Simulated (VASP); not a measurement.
# K7NaMg8F24 (a cell with a defect) in VASP: single point with PBEsol

Aim: the single point of K7NaMg8F24 (a cell with a defect) with PBEsol.

Everything below comes from runs of VASP 6.6.1. Logs are shortened: lines on timing, memory, paths and dates and some standing lists are left out, and cuts for length are marked.

## 1. The cell of the first run

The cell holds a defect, 40 atoms: a = 7.972 Å, b = 7.972 Å, c = 7.972 Å, α = 90.00°, β = 90.00°, γ = 90.00°.

## 2. Single point, PBEsol

Input file INCAR:

```
SYSTEM = K7NaMg8F24
PREC     = Accurate       ! precision mode
ENCUT    = 520            ! plane-wave cutoff, eV
EDIFF    = 1E-7           ! SCF threshold, eV
ISMEAR   = 0              ! smearing method
SIGMA    = 0.01           ! smearing width, eV
LREAL    = Auto         
LASPH    = .TRUE.         ! aspherical terms in the spheres
NELM     = 100            ! most SCF steps
ALGO     = Normal         ! electronic algorithm
ISIF     = 2              ! what is computed and relaxed
LWAVE    = .FALSE.        ! write WAVECAR
LCHARG   = .FALSE.        ! write CHGCAR
GGA      = PS             ! functional
NBANDS   = 153            ! bands
LUSENCCL = .FALSE.
```

Input file KPOINTS:

```
Automatic mesh
0
G
  2 2 2
  0 0 0
```

Input file POSCAR:

```
K7NaMg8F24
1.0
    7.9718000000      0.0000000000      0.0000000000
    0.0000000000      7.9718000000      0.0000000000
    0.0000000000      0.0000000000      7.9718000000
Na K Mg F
1 7 8 24
Direct
    0.2500000000      0.2500000000      0.2500000000
    0.2500000000      0.2500000000      0.7500000000
    0.2500000000      0.7500000000      0.2500000000
    0.2500000000      0.7500000000      0.7500000000
    0.7500000000      0.2500000000      0.2500000000
    0.7500000000      0.2500000000      0.7500000000
    0.7500000000      0.7500000000      0.2500000000
    0.7500000000      0.7500000000      0.7500000000
    0.0008195143      0.0008195143      0.0008195143
    0.0008195143      0.0008195143      0.4991804857
    0.0008195143      0.4991804857      0.0008195143
    0.0008195143      0.4991804857      0.4991804857
    0.4991804857      0.0008195143      0.0008195143
    0.4991804857      0.0008195143      0.4991804857
    0.4991804857      0.4991804857      0.0008195143
    0.4991804857      0.4991804857      0.4991804857
    0.2500000000      0.0024794677      0.0024794677
    0.2500000000      0.0024794677      0.4975205323
    0.2500000000      0.4975205323      0.0024794677
    0.2500000000      0.4975205323      0.4975205323
    0.7500000000      0.0005479170      0.0005479170
    0.7500000000      0.0005479170      0.4994520830
    0.7500000000      0.4994520830      0.0005479170
    0.7500000000      0.4994520830      0.4994520830
    0.0024794677      0.2500000000      0.0024794677
    0.0024794677      0.2500000000      0.4975205323
    0.0005479170      0.7500000000      0.0005479170
    0.0005479170      0.7500000000      0.4994520830
    0.4975205323      0.2500000000      0.0024794677
    0.4975205323      0.2500000000      0.4975205323
    0.4994520830      0.7500000000      0.0005479170
    0.4994520830      0.7500000000      0.4994520830
    0.0024794677      0.0024794677      0.2500000000
    0.0005479170      0.0005479170      0.7500000000
    0.0024794677      0.4975205323      0.2500000000
    0.0005479170      0.4994520830      0.7500000000
    0.4975205323      0.0024794677      0.2500000000
    0.4994520830      0.0005479170      0.7500000000
    0.4975205323      0.4975205323      0.2500000000
    0.4994520830      0.4994520830      0.7500000000
```

Potentials or basis: VASP PAW PBE potentials, release 64 (Na_pv, K_sv, Mg, F).

The run is started by

```bash
> cat potpaw_PBE.64/Na_pv/POTCAR potpaw_PBE.64/K_sv/POTCAR potpaw_PBE.64/Mg/POTCAR potpaw_PBE.64/F/POTCAR > POTCAR
> mpirun -np 1 vasp_std > vasp.out
```

OUTCAR:

```text
SYSTEM = K7NaMg8F24
   PREC = Accurate
   ENCUT = 520
   EDIFF = 1E-7
   ISMEAR = 0
   LREAL = Auto
   LASPH = .TRUE.
   NELM = 100
   ISIF = 2
   GGA = PS

 ion  position               nearest neighbor table
   1  0.250  0.250  0.250-
   2  0.250  0.250  0.750-  34 2.81  36 2.81  38 2.81  40 2.81  25 2.82  26 2.82  29 2.82  30 2.82
                            17 2.82  18 2.82  19 2.82  20 2.82  13 3.45  14 3.45  15 3.45  16 3.45
   3  0.250  0.750  0.250-  27 2.81  28 2.81  31 2.81  32 2.81  17 2.82  18 2.82  19 2.82  20 2.82
                            33 2.82  35 2.82  37 2.82  39 2.82  13 3.45  14 3.45  15 3.45  16 3.45
   4  0.250  0.750  0.750-  27 2.82  28 2.82  31 2.82  32 2.82  34 2.82  36 2.82  38 2.82  40 2.82
                            17 2.85  18 2.85  19 2.85  20 2.85  13 3.46  14 3.46  15 3.46  16 3.46
   5  0.750  0.250  0.250-  21 2.81  22 2.81  23 2.81  24 2.81  25 2.82  26 2.82  29 2.82  30 2.82
                            33 2.82  35 2.82  37 2.82  39 2.82  13 3.45  14 3.45  15 3.45  16 3.45
   6  0.750  0.250  0.750-  21 2.82  22 2.82  23 2.82  24 2.82  34 2.82  36 2.82  38 2.82  40 2.82
                            25 2.85  26 2.85  29 2.85  30 2.85  13 3.46  14 3.46  15 3.46  16 3.46
   7  0.750  0.750  0.250-  21 2.82  22 2.82  23 2.82  24 2.82  27 2.82  28 2.82  31 2.82  32 2.82
                            33 2.85  35 2.85  37 2.85  39 2.85  13 3.46  14 3.46  15 3.46  16 3.46
   8  0.750  0.750  0.750-  21 2.82  22 2.82  23 2.82  24 2.82  27 2.82  28 2.82  31 2.82  32 2.82
                            34 2.82  36 2.82  38 2.82  40 2.82  13 3.46  14 3.46  15 3.46  16 3.46
   9  0.001  0.001  0.001-  17 1.99  25 1.99  33 1.99  27 2.00  21 2.00  34 2.00   2 3.45   3 3.45
                             5 3.45   4 3.46   6 3.46   7 3.46   8 3.46
  10  0.001  0.001  0.499-  18 1.99  26 1.99  33 1.99  28 2.00  22 2.00  34 2.00   2 3.45   3 3.45
[... 23 lines left out ...]
  27  0.001  0.750  0.001-   9 2.00  11 2.00   3 2.81   4 2.82   7 2.82   8 2.82
  28  0.001  0.750  0.499-  10 2.00  12 2.00   3 2.81   4 2.82   7 2.82   8 2.82
  29  0.498  0.250  0.002-  13 1.99  15 1.99   2 2.82   5 2.82   6 2.85
  30  0.498  0.250  0.498-  14 1.99  16 1.99   2 2.82   5 2.82   6 2.85
  31  0.499  0.750  0.001-  13 2.00  15 2.00   3 2.81   4 2.82   7 2.82   8 2.82
  32  0.499  0.750  0.499-  14 2.00  16 2.00   3 2.81   4 2.82   7 2.82   8 2.82
  33  0.002  0.002  0.250-   9 1.99  10 1.99   3 2.82   5 2.82   7 2.85
  34  0.001  0.001  0.750-   9 2.00  10 2.00   2 2.81   4 2.82   6 2.82   8 2.82
  35  0.002  0.498  0.250-  11 1.99  12 1.99   3 2.82   5 2.82   7 2.85
  36  0.001  0.499  0.750-  11 2.00  12 2.00   2 2.81   4 2.82   6 2.82   8 2.82
  37  0.498  0.002  0.250-  13 1.99  14 1.99   3 2.82   5 2.82   7 2.85
  38  0.499  0.001  0.750-  13 2.00  14 2.00   2 2.81   4 2.82   6 2.82   8 2.82
  39  0.498  0.498  0.250-  15 1.99  16 1.99   3 2.82   5 2.82   7 2.85
  40  0.499  0.499  0.750-  15 2.00  16 2.00   2 2.81   4 2.82   6 2.82   8 2.82

  LATTYP: Found a simple cubic cell.
 ALAT       =     7.9718000000

  Lattice vectors:

 A1 = (   7.9718000000,   0.0000000000,   0.0000000000)
 A2 = (   0.0000000000,   7.9718000000,   0.0000000000)
 A3 = (   0.0000000000,   0.0000000000,   7.9718000000)

Analysis of symmetry for initial positions (statically):
=====================================================================
 Subroutine PRICEL returns:
 Original cell was already a primitive cell.

 Routine SETGRP: Setting up the symmetry group for a
 simple cubic supercell.

 Subroutine GETGRP returns: Found 48 space group operations
 (whereof  6 operations were pure point group operations)
 out of a pool of 48 trial point group operations.

The static configuration has the point symmetry C_3v.
 The point group associated with its full space group is O_h .

Analysis of symmetry for dynamics (positions and initial velocities):
=====================================================================
 Subroutine PRICEL returns:
 Original cell was already a primitive cell.

 Routine SETGRP: Setting up the symmetry group for a
 simple cubic supercell.

 Subroutine GETGRP returns: Found 48 space group operations
 (whereof  6 operations were pure point group operations)
 out of a pool of 48 trial point group operations.

The dynamic configuration has the point symmetry C_3v.
 The point group associated with its full space group is O_h .

 Subroutine INISYM returns: Found 48 space group operations
 (whereof  6 operations are pure point group operations),
 and found     1 'primitive' translations

----------------------------------------------------------------------------------------

                                     Primitive cell

  volume of cell :     506.6047

  direct lattice vectors                    reciprocal lattice vectors
     7.971800000  0.000000000  0.000000000     0.125442184  0.000000000  0.000000000
     0.000000000  7.971800000  0.000000000     0.000000000  0.125442184  0.000000000
     0.000000000  0.000000000  7.971800000     0.000000000  0.000000000  0.125442184

  length of vectors
     7.971800000  7.971800000  7.971800000     0.125442184  0.125442184  0.125442184

[... 100 lines left out ...]
  Length of vectors
     0.062721092  0.062721092  0.062721092

  Shift w.r.t. Gamma in fractional coordinates (k-lattice)
     0.000000000  0.000000000  0.000000000

 Subroutine IBZKPT returns following result:
 ===========================================

 Found      4 irreducible k-points:

 Following reciprocal coordinates:
            Coordinates               Weight
  0.000000  0.000000  0.000000      1.000000
  0.500000  0.000000  0.000000      3.000000
  0.500000  0.500000  0.000000      3.000000
  0.500000  0.500000  0.500000      1.000000
   k-points           NKPTS =      4   k-points in BZ     NKDIM =      4   number of bands    NBANDS=    153
   number of dos      NEDOS =    301   number of ions     NIONS =     40
   total plane-waves  NPLWV = 216000
   dimension x,y,z NGX =    60 NGY =   60 NGZ =   60
   dimension x,y,z NGXF=   120 NGYF=  120 NGZF=  120
   ions per type =               1   7   8  24
   NGX,Y,Z   is equivalent  to a cutoff of  12.51, 12.51, 12.51 a.u.
   NGXF,Y,Z  is equivalent  to a cutoff of  25.03, 25.03, 25.03 a.u.
 SYSTEM =  K7NaMg8F24
   PREC   = accura    normal or accurate (medium, high low for compatibility)
   ISTART =      0    job   : 0-new  1-cont  2-samecut
   ICHARG =      2    charge: 1-file 2-atom 10-const
   ISPIN  =      1    spin polarized calculation?
   LNONCOLLINEAR =      F non collinear calculations
   LSORBIT =      F    spin-orbit coupling
   LASPH  =      T    aspherical Exc in radial PAW
   ENCUT  =  520.0 eV  38.22 Ry    6.18 a.u.  14.82 14.82 14.82*2*pi/ulx,y,z
   NELM   =    100;   NELMIN=  2; NELMDL= -5     # of ELM steps
   EDIFF  = 0.1E-06   stopping-criterion for ELM
   LREAL  =      T    real-space projection
   EDIFFG = 0.1E-05   stopping-criterion for IOM
   NSW    =      0    number of steps for IOM
   IBRION =     -1    ionic relax: 0-MD 1-quasi-New 2-CG
   NFREE  =      0    steps in history (QN), initial steepest desc. (CG)
   ISIF   =      2    stress and relaxation
   ISYM   =      2    0-nonsym 1-usesym 2-fastsym
   POTIM  = 0.5000    time-step for ionic-motion
   TEBEG  =    0.0;   TEEND  =   0.0 temperature during run
   PSTRESS=    0.0 pullay stress
   NELECT =     254.0000    total number of electrons
   NUPDOWN=      -1.0000    fix difference up-down
   EMIN   =  10.00;   EMAX   =-10.00  energy-range for DOS
   EFERMI =   0.00;   METHOD = LEGACY
   ISMEAR =     0;   SIGMA  =   0.01  broadening in eV -4-tet -1-fermi 0-gaus
   EFERMI_NEDOS =   21; number of points for ismear=-14 and -15
   IALGO  =     38    algorithm
   IMIX   =      4    mixing-type and parameters
     AMIX     =   0.40;   BMIX     =  1.00
     AMIX_MAG =   1.60;   BMIX_MAG =  1.00
  volume/ion in A,a.u.               =      12.67        85.47
  Fermi-wavevector in a.u.,A,eV,Ry     =   1.300558  2.457698 23.013584  1.691451
  Thomas-Fermi vector in A             =   2.431749
   LORBIT       =      0    0 simple, 1 ext, 2 COOP (PROOUT), +10 PAW based schemes
   GGA     = PS    functional components
   LHFCALC =     F    Hartree Fock is set to
   AEXX    =    0.0000 exact exchange contribution
   IVDW    =     0    specifies the selected vdW correction
   LEPSILON=     F    determine dielectric tensor
   LRPA    =     F    only Hartree local field effects (RPA)
 non-spin polarized calculation
 Gauss-broadening in eV      SIGMA  =   0.01
  energy-cutoff  :      520.00
  volume of cell :      506.60
 maximum number of plane-waves:     13704
 NGX is ok and might be reduce to    60
   NGX = 29   NGY = 29   NGZ = 29

 number of electron     253.9999770 magnetization

 Free energy of the ion-electron system (eV)
  ---------------------------------------------------
  ext. energy  EPLUGINS =         0.00000000
  ---------------------------------------------------
  free energy    TOTEN  =      -201.84549339 eV

  energy without entropy =     -201.84549339  energy(sigma->0) =     -201.84549339

 E-fermi :  -1.6446     XC(G=0):  -9.8549

 val. band max:       -1.7256467527   @ k =   0.0000   0.0000   0.0000
 cond. band min:       5.1587442429   @ k =   0.0000   0.0000   0.0000
 fundamental gap:      6.8843909956
 Fermi energy:        -1.6445976779

 k-point     1 :       0.0000    0.0000    0.0000
  band No.  band energies     occupation
      1     -27.2489      2.00000
      2     -27.2318      2.00000
      3     -27.2318      2.00000
      4     -27.1942      2.00000
      5     -27.1435      2.00000
      6     -27.1414      2.00000
[... 557 lines left out ...]
    138       9.3729      0.00000
    139       9.4821      0.00000
 [bands above 139 left out]

------------------------ aborting loop because EDIFF is reached ----------------------------------------

  FORCE on cell =-STRESS in cart. coord.  units (eV):
  Direction    XX          YY          ZZ          XY          YZ          ZX
  --------------------------------------------------------------------------------------
  -------------------------------------------------------------------------------------
  Total       -2.2407079     -2.2407079     -2.2407079      0.0000000      0.0000000     -0.0000000
  in kB       -7.0864162     -7.0864162     -7.0864162      0.0000000      0.0000000     -0.0000000
  external PRESSURE =      -7.0864162 kB  Pullay stress =       0.0000000 kB

 VOLUME and BASIS-vectors are now :
 -----------------------------------------------------------------------------
  energy-cutoff  :      520.00
  volume of cell :      506.60
      direct lattice vectors                 reciprocal lattice vectors
     7.971800000  0.000000000  0.000000000     0.125442184  0.000000000  0.000000000
     0.000000000  7.971800000  0.000000000     0.000000000  0.125442184  0.000000000
     0.000000000  0.000000000  7.971800000     0.000000000  0.000000000  0.125442184

 POSITION                                       TOTAL-FORCE (eV/Angst)
 -----------------------------------------------------------------------------------
      1.99295      1.99295      1.99295        -0.000000     -0.000000      0.000000
      1.99295      1.99295      5.97885        -0.000000     -0.000000      0.000000
      1.99295      5.97885      1.99295        -0.000000     -0.000000     -0.000000
      1.99295      5.97885      5.97885        -0.000000     -0.000000     -0.000000
      5.97885      1.99295      1.99295        -0.000000     -0.000000      0.000000
      5.97885      1.99295      5.97885        -0.000000     -0.000000     -0.000000
[... 32 lines left out ...]
      3.96613      3.96613      1.99295        -0.000218     -0.000218      0.000000
      3.98153      3.98153      5.97885         0.000672      0.000672      0.000000
 -----------------------------------------------------------------------------------
    total drift:                                0.000000     -0.000000      0.000000

  FREE ENERGIE OF THE ION-ELECTRON SYSTEM (eV)
  ---------------------------------------------------
  free  energy   TOTEN  =      -201.8454933934 eV

  energy  without entropy=     -201.8454933934  energy(sigma->0) =     -201.84549339
```

Run time: 55 s. Hardware: 1 × NVIDIA H100 80GB with 1 thread of Intel Xeon Platinum 8481C at 2.70GHz (Sapphire Rapids), shared host; peak memory 1.5 GiB.

What came out:

- Free energy: -201.8455 eV
- Pressure: -0.7 GPa
- Band gap on the k mesh: 6.88 eV

Forces on the atoms (eV/Å):
```
Na   0.000  0.000  0.000
K    0.000  0.000  0.000
K    0.000  0.000  0.000
K    0.000  0.000  0.000
K    0.000  0.000  0.000
K    0.000  0.000  0.000
K    0.000  0.000  0.000
K    0.000  0.000  0.000
Mg   0.001  0.001  0.001
Mg   0.001  0.001 -0.001
Mg   0.001 -0.001  0.001
Mg   0.001 -0.001 -0.001
Mg  -0.001  0.001  0.001
Mg  -0.001  0.001 -0.001
Mg  -0.001 -0.001  0.001
Mg  -0.001 -0.001 -0.001
F    0.000  0.000  0.000
F    0.000  0.000  0.000
F    0.000  0.000  0.000
F    0.000  0.000  0.000
F    0.000 -0.001 -0.001
F    0.000 -0.001  0.001
F    0.000  0.001 -0.001
F    0.000  0.001  0.001
F    0.000  0.000  0.000
F    0.000  0.000  0.000
F   -0.001  0.000 -0.001
F   -0.001  0.000  0.001
F    0.000  0.000  0.000
F    0.000  0.000  0.000
F    0.001  0.000 -0.001
F    0.001  0.000  0.001
F    0.000  0.000  0.000
F   -0.001 -0.001  0.000
F    0.000  0.000  0.000
F   -0.001  0.001  0.000
F    0.000  0.000  0.000
F    0.001 -0.001  0.000
F    0.000  0.000  0.000
F    0.001  0.001  0.000
```

Caveat: the PAW data sets were made with another functional, which shifts forces and pressure a little.
